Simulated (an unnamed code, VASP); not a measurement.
# Cross-check of Si54C53 (V_C1) between VASP and the unnamed code, part 2 of 2

Wanted: the spread between two codes on one cell, functional and k mesh. Of the first pair: The structure shown is the start of the unnamed-code relaxation below; VASP solves that cell, so the two are compared at the walk's first step.

VASP 6.6.1 and the unnamed code.

So far. Step 3 (VASP: single point, r2SCAN, start cell, pair 1): The run ends at a pressure of 0.25 GPa, with forces up to 2.3 eV/Å.

## Step 4: Comparison

Known differences besides the potentials themselves: VASP keeps PBE cores, the unnamed code makes them for the functional; fixed occupations in the unnamed code, narrow Gaussian smearing in VASP; the cutoff is 500 eV in the unnamed code and 580 eV in VASP (PREC = Accurate, projectors in real space). Total energies have different zeros and are not compared.

Forces on 9 of the 107 atoms, those with the largest forces and the largest differences (eV/Å; atoms numbered as in POSCAR):

```
atom        unnamed x, y, z           VASP x, y, z
Si24   -0.053, 0.376, 2.063   -0.054, 0.374, 2.051
Si27  -1.363, 0.511, -0.998  -1.365, 0.510, -0.978
Si29   1.113, -1.862, 0.619   1.087, -1.863, 0.623
Si47  -0.035, 0.767, -1.319  -0.017, 0.759, -1.323
 C65   -1.648, 0.823, 1.222   -1.639, 0.824, 1.217
 C68   -1.547, 0.454, 1.480   -1.541, 0.455, 1.474
 C73  -0.771, 1.593, -1.138  -0.767, 1.588, -1.133
 C83  -0.300, 0.036, -2.226  -0.299, 0.036, -2.218
 C95    0.114, 2.135, 0.918    0.114, 2.129, 0.914
```

The forces differ by 5.2 meV/Å r.m.s., which is 0.6 % of the r.m.s. force of 0.897 eV/Å (both taken over all components).

## Step 5: unnamed code: relaxation, r2SCAN

This run makes the geometry at which the two programs are then compared.

The structure compared here is the end of the unnamed-code relaxation.

This is the run of step 2 again, met here at its other cell.

## Step 6: VASP: single point, r2SCAN, relaxed atoms in a fixed cell, pair 2

The same cell, functional and mesh now go to VASP, with its own data sets.

INCAR

```
SYSTEM = Si54C53
PREC = Accurate
ENCUT = 580
EDIFF = 1E-06
NELM = 120
ISMEAR = 0
SIGMA = 0.01
LREAL = Auto
ALGO = Normal
METAGGA = R2SCAN
LASPH = .TRUE.
NBANDS = 288
LORBIT = 11
LWAVE = .FALSE.
LCHARG = .FALSE.
ISIF = 2
ISYM = 0
GGA_COMPAT = .FALSE.
EFERMI = MIDGAP
LMIXTAU = .TRUE.
NCORE = 2
```

POSCAR

```
Si54C53
1.0
    9.2359949358      0.0000000000      0.0000000000
   -4.6179974679      7.9986062436      0.0000000000
    0.0000000000      0.0000000000     15.1078644000
Si C
54 53
Direct
    0.1087202513      0.2207278006      0.8330023877
    0.2271982480      0.1163600019      0.3354095710
    0.2151048505      0.1048391235      0.6673985667
[... 1 atom line left out ...]
    0.0006437112      0.0019006983      0.4991225606
[... 2 atom lines left out ...]
    0.2273876740      0.4468840106      0.3356156986
    0.2154732517      0.4441504024      0.6674344719
[... 1 atom line left out ...]
    0.0006693243      0.3342829885      0.4990830348
[... 5 atom lines left out ...]
    0.0073870753      0.6721176313      0.4989705855
[... 1 atom line left out ...]
    0.4407390860      0.2190597410      0.8335176777
    0.5579206712      0.1139277257      0.3327020044
    0.5533998445      0.1117840924      0.6659725280
[... 1 atom line left out ...]
    0.3355263596      0.0045094496      0.5000758334
[... 1 atom line left out ...]
    0.4410168527      0.5538645848      0.8330944864
    0.5591967331      0.4481625015      0.3325893583
    0.5258053426      0.4278512611      0.6611511595
[... 1 atom line left out ...]
    0.3350042116      0.3340180174      0.5148165193
[... 2 atom lines left out ...]
    0.5583019671      0.7810421682      0.3323873204
    0.5537173890      0.7751174052      0.6656912045
[... 1 atom line left out ...]
    0.3364315903      0.6673102916      0.4998618118
[... 5 atom lines left out ...]
    0.6682632392      0.0025540104      0.4990257905
[... 1 atom line left out ...]
    0.7701282639      0.5515445504      0.8294409780
    0.8939019531      0.4482051974      0.3316419931
    0.8836836273      0.4435816065      0.6649478771
[... 1 atom line left out ...]
    0.6797669336      0.3561979580      0.4952086980
[... 2 atom lines left out ...]
    0.8940579206      0.7824608932      0.3312960908
    0.8836499731      0.7740488737      0.6644659803
[... 1 atom line left out ...]
    0.6808226823      0.6614289328      0.4941807498
[... 3 atom lines left out ...]
    0.1077565255      0.2205314976      0.7082245049
[... 1 atom line left out ...]
    0.2177597441      0.1071290286      0.5432789732
[... 5 atom lines left out ...]
    0.2195877425      0.4465242196      0.5431323020
[... 2 atom lines left out ...]
    0.0035798059      0.6703221254      0.3737375329
[... 5 atom lines left out ...]
    0.3360829121      0.0030958081      0.3748838691
    0.4361960982      0.2138591105      0.7097070141
[... 1 atom line left out ...]
    0.5583409508      0.1238396388      0.5409144712
[... 2 atom lines left out ...]
    0.3425538766      0.3393244719      0.3818613406
    0.4369593587      0.5543005725      0.7088783911
    0.5563047615      0.4458849569      0.2076949392
[... 2 atom lines left out ...]
    0.3363717861      0.6698081207      0.3747746706
[... 2 atom lines left out ...]
    0.5587146911      0.7711731348      0.5407361549
[... 3 atom lines left out ...]
    0.7754145117      0.2216659919      0.7074620720
[... 4 atom lines left out ...]
    0.6717142810      0.3378466260      0.3717044992
    0.7624391567      0.5478274035      0.7011178676
[... 1 atom line left out ...]
    0.8952438481      0.4497315748      0.5407051127
[... 2 atom lines left out ...]
    0.6721743421      0.6722664827      0.3707524036
    0.7754987682      0.8870711780      0.7073610276
[... 1 atom line left out ...]
    0.8961569558      0.7822678712      0.5401036589
    0.7774150746      0.8888261531      0.0410098182
```

KPOINTS

```
Points of the shifted mesh
1
Reciprocal
 0.2500000000  0.2500000000  0.2500000000 1
```

PAW data sets: Si and C (PBE family, release 64).

Run with:

```
mpirun -np 8 vasp_std
```

Numbers of over 12 decimals in the logs are rounded to 6 here.

The program printed:

```text
[banner, memory and clock lines left out]
running    8 mpi-ranks, on    1 nodes
[...]
[... a notice as in an earlier step ...]

 LDA part: xc-table for (None), standard interpolation
 POSCAR, INCAR and KPOINTS ok, starting setup
[...]
entering main loop
       N       E                     dE             d eps       ncg     rms          rms(c)
DAV:   1     0.121050158289E+04    0.12105E+04   -0.21595E+05   576   0.152E+03
DAV:   2    -0.103043461950E+04   -0.22409E+04   -0.21230E+04   712   0.256E+02
DAV:   3    -0.118812381031E+04   -0.15769E+03   -0.15603E+03   704   0.633E+01
DAV:   4    -0.119171692083E+04   -0.35931E+01   -0.35784E+01   704   0.104E+01
[...]
DAV:  27    -0.103316990599E+04    0.40674E-05   -0.18808E-06   336   0.250E-03    0.151E-02
DAV:  28    -0.103316990495E+04    0.10341E-05   -0.27796E-06   360   0.265E-03    0.965E-03
DAV:  29    -0.103316990494E+04    0.72614E-08   -0.29188E-06   352   0.282E-03
   1 F= -.10331699E+04 E0= -.10331699E+04  d E =0.000000E+00
```

From OUTCAR (step 6):

```text
  FREE ENERGIE OF THE ION-ELECTRON SYSTEM (eV)
  ---------------------------------------------------
  free  energy   TOTEN  =     -1033.1699049440 eV

  energy  without entropy=    -1033.1699049440  energy(sigma->0) =    -1033.16990494
```

The run ends at a pressure of -0.92 GPa, with forces up to 0.023 eV/Å.

## Step 7: Side by side

Both answers:

```
              quantity  unnamed  VASP  difference
gap on the k mesh (eV)   1.399  1.400      -0.002
```

The largest component of a force difference here is 16 meV/Å. A gap on the mesh is an upper bound, since the band edges may lie between its points.

## Step 8: Summary of results

```yaml
r_m_s_force_difference_single_point_r2scan_start_cell_pair_1: 0.58 % of the r.m.s. force
difference_in_gap_on_the_k_mesh_single_point_r2scan_relaxed_atoms_in_a_fixed_cell_pair_2: -0.0017 eV
```

The r.m.s. force difference is 0.58 % of the r.m.s. force (single point, r2SCAN, start cell, pair 1), within the 3 % picked in this series as the mark of a large difference. How closely two codes agree says nothing of how well the functional describes the real material.

[Lines on the potential files, build, host, timing and source positions are cut from VASP's logs without a mark.]

[Logs are printed without paths, hosts, clocks, repeated set-up lines and the standing remarks that a program may print on its own settings, such as how far it seeks lower states.]

[Hosts, paths, dates, database ids (printed as entryN), source tags and the programs' standing remarks are cut or masked in the printed files.]

[VASP runs that did not converge can be left out without a line of their own.]
